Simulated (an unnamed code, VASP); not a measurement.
# B2O3 (P3_121) in two plane-wave programs

One calculation is typed for both programs; each brings its own data sets. How far apart do they land? The cell is taken from a series of runs on this material, whose earlier steps may have relaxed, scaled, displaced or heated it; both programs get it as it stands.

Method: plane waves, with VASP 6.6.1 beside it; r2SCAN, in the unnamed code.

## 1. The structure

It takes space group P3_121 (No. 152, trigonal). The conventional cell has a = 4.337 Å, b = 4.337 Å, c = 8.309 Å, α = 90.00°, β = 90.00°, γ = 120.00°. B has 3 O at 1.37 Å nearest. O has 2 B at 1.37 Å nearest. O has 2 B at 1.37 Å nearest. Farther neighbours and most contacts between anions are not listed.

## 2. The unnamed code: relaxation of cell and atoms, r2SCAN

The unnamed code runs on its PAW soft_1 files.

The relaxed volume is the usual yardstick between codes: in a stiff, nearly cubic crystal its relative difference is about their pressure difference at one cell divided by the bulk modulus.

Contents of input.yaml:

```yaml
crystal:
  lattice:
    - [4.3374172, 0.0, 0.0]
    - [-2.1687086, 3.7563135, 0.0]
    - [0.0, 0.0, 8.3090235]
  atoms:
    - { symbol: B, position: [0.76690554, 0.60403489, 0.77498759] }
    - { symbol: B, position: [0.83712935, 0.23309446, 0.44165426] }
    - { symbol: B, position: [0.39596511, 0.16287065, 0.10832092] }
    - { symbol: B, position: [0.23309446, 0.83712935, 0.55834574] }
    - { symbol: B, position: [0.60403489, 0.76690554, 0.22501241] }
    - { symbol: B, position: [0.16287065, 0.39596511, 0.89167908] }
    - { symbol: O, position: [0.1490958, 0.5501765, 0.46129556] }
    - { symbol: O, position: [0.4498235, 0.5989193, 0.79462889] }
    - { symbol: O, position: [0.4010807, 0.8509042, 0.12796223] }
    - { symbol: O, position: [0.0, 0.84426733, 0.66666667] }
    - { symbol: O, position: [0.84426733, 0.0, 0.33333333] }
    - { symbol: O, position: [0.15573267, 0.15573267, 0.0] }
    - { symbol: O, position: [0.5501765, 0.1490958, 0.53870444] }
    - { symbol: O, position: [0.5989193, 0.4498235, 0.20537111] }
    - { symbol: O, position: [0.8509042, 0.4010807, 0.87203777] }
basis:
  ecutwfc: 500
  xc_grid: 2
hamiltonian:
  xc: r2scan
  pseudopotentials: { kind: paw, paw: { folder: soft_1 } }
kpoints:
  mp_grid: { grid: [7, 7, 4] }
scf:
  occupations: { method: fermi_dirac, width: 0.01 }
  max_iter: 150
output:
  forces: true
  stress: true
relax:
  f_tol: 0.01
  max_steps: 60
  cell: {}
checkpoint:
  write: "../r2scan.run"
  compress: false
  write_wavefunctions: false
  write_every: 100000
```

Started as:

```sh
dft run input.yaml --threads 4 --pin off --max-ram 6594MiB --backend cpu --events-out ev --progress --plain --runs-dir out
```

Numbers of over 12 decimals in the logs are rounded to 6 here.

What it wrote:

```text
Engine: dft, aarch64-unknown-linux-gnu
Pseudopotentials: kind: paw
Pseudopotential: B, paw, valence charge 3, recommended cutoff 500 eV (meta_gga), soft_1/B.paw
Pseudopotential: O, paw, valence charge 6, recommended cutoff 500 eV (meta_gga), soft_1/O.paw
Functional definition: r2SCAN
  parameter k0 = 0.174
  parameter k1 = 0.065
  parameter a1 = 4.9479
  exchange = r2scan_x(k0 = k0, k1 = k1, a1 = a1)
  correlation = r2scan_c
Crystal: 15 atoms, lattice volume = 135.376 Å³
Basis set: ecut = 500 eV, 3385 PW (Γ), exchange–correlation on 64×64×128 points (8 copies of the dense FFT grid, shifted against one another)
Bands: 51, of which v1, the nominal top of the filled ones, is band 36 counted from 1 (35 counted from 0)
Symmetry: 6 space group operations
Space group: P3121 (ITA 152), of the structure as read, at distance tolerance 5.1e-5 Å
k-points: 28 of 196 (time reversal used)
Non-local potential: B, projectors of the file, l = 0: 2, l = 1: 2, l = 2: 1
Non-local potential: O, projectors of the file, l = 0: 2, l = 1: 2, l = 2: 1
PAW form: soft (Blöchl's): semilocal exchange-correlation on the pseudo side does not see the compensation charge
PAW frozen core: B, regenerated for the run's functional (the file was generated under x = pbe(κ = 0.804, μ = 0.219515), c = pbe(β = 0.066725))
PAW frozen core: O, regenerated for the run's functional (the file was generated under x = pbe(κ = 0.804, μ = 0.219515), c = pbe(β = 0.066725))
PAW one-centre angular grid: B, 302 points (default); XC on 223 of its mesh's 2233 points in the sphere
PAW one-centre angular grid: O, 302 points (default); XC on 160 Gauss nodes
Initial density: superposition of atomic densities (chi_scale 0.1, normalization cell, long waves kept (reshape's long-wave potential 0.01 eV rms))
Initial wavefunctions: pseudopotential atomic-orbital guess
Functional: x = r2scan, c = r2scan; τ floored in thin density (d = 2e-4 eV/Å³)
SCF iter   1: F=—  HF=-6075.324094 eV  |F-HF|=—  |Δ(HF+E_count)|=         —  Δρ=1.35e-1  dr2=2.01e1  dr2_τ=3.26e0  ethr=3.10e-3  ⟨swp⟩=6.4  Hψ=6021  notcnv=0  defer=97
preconditioner: auto → Resta (q_TF=auto, 2.456 Å⁻¹)  ε∞=2.8  [insulator: Δε(μ)=8.405 eV  Ē_g=20.210 eV  σ=0.010 eV  W_gap=1.00  n_scr=36 (ndim 8)  ℏωp=27.1 eV  f_vac=0.000  D(μ)=0.00/eV (n_scr^D=0)  ε∞_Penn≈2.8]
SCF iter   2: F=—  HF=-6071.071180 eV  |F-HF|=—  |Δ(HF+E_count)|=    4.25e0  Δρ=4.96e-2  dr2=1.92e0  dr2_τ=4.36e-1  ethr=3.10e-3  ⟨swp⟩=3.0  Hψ=3093  notcnv=0  defer=192
SCF iter   3: F=—  HF=-6071.367245 eV  |F-HF|=—  |Δ(HF+E_count)|=   2.96e-1  Δρ=2.24e-2  dr2=4.31e-1  dr2_τ=2.33e-2  ethr=2.67e-3  ⟨swp⟩=3.0  Hψ=1601  notcnv=0  defer=24
automatic band count: iteration 3 solves 45 bands in place of 51: the levels show a gap, and the empty bands left out lie too high to hold charge; the band table lists the bands solved (type scf.n_extra_bands for more)
SCF iter   4: F=—  HF=-6071.400382 eV  |F-HF|=—  |Δ(HF+E_count)|=   3.31e-2  Δρ=2.83e-3  dr2=4.56e-3  dr2_τ=8.59e-4  ethr=5.98e-4  ⟨swp⟩=4.0  Hψ=2775  notcnv=0  defer=86
SCF iter   5: F=—  HF=-6071.402810 eV  |F-HF|=—  |Δ(HF+E_count)|=   2.43e-3  Δρ=6.72e-4  dr2=5.03e-4  dr2_τ=6.24e-5  ethr=6.34e-6  ⟨swp⟩=3.0  Hψ=2480  notcnv=0  defer=58
automatic band count: iteration 5 solves 44 bands in place of 45: the levels show a gap, and the empty bands left out lie too high to hold charge; the band table lists the bands solved (type scf.n_extra_bands for more)
SCF iter   6: F=—  HF=-6071.402729 eV  |F-HF|=—  |Δ(HF+E_count)|=   8.10e-5  Δρ=2.00e-4  dr2=3.81e-5  dr2_τ=3.67e-6  ethr=6.99e-7  ⟨swp⟩=2.0  Hψ=2011  notcnv=0  defer=58
SCF iter   7: F=—  HF=-6071.402927 eV  |F-HF|=—  |Δ(HF+E_count)|=   1.97e-4  Δρ=4.73e-5  dr2=1.66e-6  dr2_τ=2.80e-7  ethr=5.30e-8  ⟨swp⟩=2.0  Hψ=2144  notcnv=0  defer=58
SCF iter   8: F=-6071.402927 eV  HF=-6071.402927 eV  |F-HF|=2.49e-8  |Δ(HF+E_count)|=   8.29e-7  Δρ=6.20e-6  dr2=4.40e-8  dr2_τ=3.53e-9  ethr=1.39e-10  ⟨swp⟩=3.0  Hψ=5390  notcnv=0
SCF 1 converged in 8 iterations: F = -6071.402927 eV  dr2 = 4.40e-8
  greatest PAW one-centre occupation: 0.870 electrons in one spin orbital (limit 2), on the O atom at site 14 (counted from 0), in its partial waves of l = 0
relax step   1: F+E_penalty+E_count = -6071.40292744 eV  Δ(F+E_penalty+E_count) = +0.000e0 eV  max|allowed force component| = 5.118e-2 eV/Å  Δτ_max = 0.0000 Å  P = -0.368 GPa  Ω = 135.376 Å³  (8 SCF iters, dr2 threshold 1.00e-7 eV, accepted)
[...]
relax step   4: F+E_penalty+E_count = -6071.40697647 eV  Δ(F+E_penalty+E_count) = -2.119e-5 eV  max|allowed force component| = 1.503e-2 eV/Å  Δτ_max = 0.0017 Å  P = -0.007 GPa  Ω = 137.011 Å³  energy of the carried Pulay correction = -1.071e-3 eV  (5 SCF iters, dr2 threshold 3.55e-8 eV, accepted)
[...]
relax step   5: F+E_penalty+E_count = -6071.40702459 eV  Δ(F+E_penalty+E_count) = -4.812e-5 eV  max|allowed force component| = 3.333e-3 eV/Å  Δτ_max = 0.0019 Å  P = +0.011 GPa  Ω = 137.026 Å³  energy of the carried Pulay correction = -1.081e-3 eV  (6 SCF iters, dr2 threshold 1.41e-8 eV, accepted)
[...]
relax step   6: F+E_penalty+E_count = -6071.40809767 eV  Δ(F+E_penalty+E_count) = -1.073e-3 eV  max|allowed force component| = 3.237e-3 eV/Å  Δτ_max = 0.0000 Å  P = +0.005 GPa  Ω = 137.026 Å³  stress off target by 7.41e-3 GPa  SCF on the basis re-selected at this cell (its energy is not comparable with the rows above)  (4 SCF iters)
basis re-selected at this cell: Δ(F+E_penalty+E_count) = -1.073e-3 eV, ΔP = -0.006 GPa vs the last step (what re-selecting the basis moved, of the pressure what is left beyond the Pulay correction that the steps carried, after the strain that the cell walked since its last selection, with what the two solves' SCF thresholds leave and, on support functions, any second-order correction that the steps lacked; it is no m [...]
SCF converged after 4 iterations
Free energy (F): -6071.408098 eV
Harris-Foulkes:  -6071.408098 eV  (|F-HF|=2.21e-10)
Internal energy: -6071.408098 eV  (E = F + TS)
E sigma→0 (E₀):  -6071.408098 eV
Fermi energy:    5.805310 eV
--- Per-component energies (eV) ---
  E_band       = -377.483862
  E_kinetic    = 1837.793330
  E_local      = -4076.153378  (includes V_loc(G=0)·N_el)
  E_nonlocal   = 518.990983
  E_hartree    = 1434.338670
  E_xc         = -825.397663
  E_vxc        = -1166.336232  (∫ρ·V_xc dr)
  E_paw        = -1971.117421  (= ΣΔE_a)
  E_vpaw       = -434.380444  (= ΣTr[D̂ρ^β])
  E_aug_tail   = 0.002514  (compensation charges beyond the density's cutoff)
  E_vtau       = 73.921730  (kinetic-family band-sum trace: ∫τ·v_τ [+ j·A + Jᵃ·Aᵃ] dr)
  E_ewald      = -2989.467008
  E_core_change = -0.398124  (= ΣΔE_core)
  E_smearing   = -0.000000  (= −TS)
  E_closure    = -0.000000  (closes the sum)
  Σ components = -6071.408098   (vs F -6071.408098, Δ=0.00e0)
--- Forces (eV/Å), atoms counted from 1 ---
  atom   1  B     -0.00100442    -0.00260856     0.00310986
  atom   2  B     -0.00175687     0.00217413     0.00310986
  atom   3  B      0.00276129     0.00043442     0.00310986
  atom   4  B      0.00276129    -0.00043442    -0.00310986
  atom   5  B     -0.00175687    -0.00217413    -0.00310986
  atom   6  B     -0.00100442     0.00260856    -0.00310986
  atom   7  O     -0.00014927    -0.00081033    -0.00073949
  atom   8  O      0.00077640     0.00027589    -0.00073949
  atom   9  O     -0.00062713     0.00053444    -0.00073949
  atom  10  O     -0.00161854     0.00280339     0.00000000
  atom  11  O      0.00323708     0.00000000    -0.00000000
  atom  12  O     -0.00161854    -0.00280339     0.00000000
  atom  13  O     -0.00062713    -0.00053444     0.00073949
  atom  14  O     -0.00014927     0.00081033     0.00073949
  atom  15  O      0.00077640    -0.00027589     0.00073949
  max |Σ_I F_I| component: 2.43e-17 eV/Å
--- Stress (GPa, compression-positive) ---
        0.007408      -0.000000      -0.000000
       -0.000000       0.007408       0.000000
       -0.000000       0.000000      -0.000844
  P = ⅓ Tr σ = 0.0047 GPa (0.047 kbar)
--- Relaxed structure (5 steps of the walk, 5 accepted, 1 SCFs on fresh bases) ---
  F+E_penalty+E_count = -6071.40809767 eV   max|allowed force component| = 3.237e-3 eV/Å   (the final SCF, on the basis selected at the relaxed cell)
  cell:  # Å, volume = 137.0257 Å³
    - [4.342446, 3.722247167991653e-19, -1.579470914254884e-18]
    - [-2.171223, 3.760669, 6.069636652625833e-19]
    - [-3.025731744847192e-18, -4.0429402854115533e-19, 8.390784]
  atoms:
    - { symbol: B, position: [0.770346, 0.602608, 0.775304] }
    - { symbol: B, position: [0.832262, 0.229654, 0.441970] }
    - { symbol: B, position: [0.397392, 0.167738, 0.108637] }
    - { symbol: B, position: [0.229654, 0.832262, 0.558030] }
    - { symbol: B, position: [0.602608, 0.770346, 0.224696] }
    - { symbol: B, position: [0.167738, 0.397392, 0.891363] }
    - { symbol: O, position: [0.143693, 0.545752, 0.461998] }
    - { symbol: O, position: [0.454248, 0.597942, 0.795332] }
    - { symbol: O, position: [0.402058, 0.856307, 0.128665] }
    - { symbol: O, position: [-1.6603309808571886e-16, 0.840051, 0.666667] }
    - { symbol: O, position: [0.840051, -2.879399566780421e-19, 0.333333] }
    - { symbol: O, position: [0.159949, 0.159949, 0] }
    - { symbol: O, position: [0.545752, 0.143693, 0.538002] }
    - { symbol: O, position: [0.597942, 0.454248, 0.204668] }
    - { symbol: O, position: [0.856307, 0.402058, 0.871335] }
```

It took 78 s on 4 threads of Arm Neoverse N1, shared host; peak memory 0.6 GiB.

(Part 1 of 2 ends here.)

[Lines on the potential files, build, host, timing and source positions are cut from VASP's logs without a mark.]

[Logs are printed without paths, hosts, clocks, repeated set-up lines and the standing remarks that a program may print on its own settings, such as how far it seeks lower states.]

[Hosts, paths, dates, database ids (printed as entryN), source tags and the programs' standing remarks are cut or masked in the printed files.]

[VASP runs that did not converge can be left out without a line of their own.]
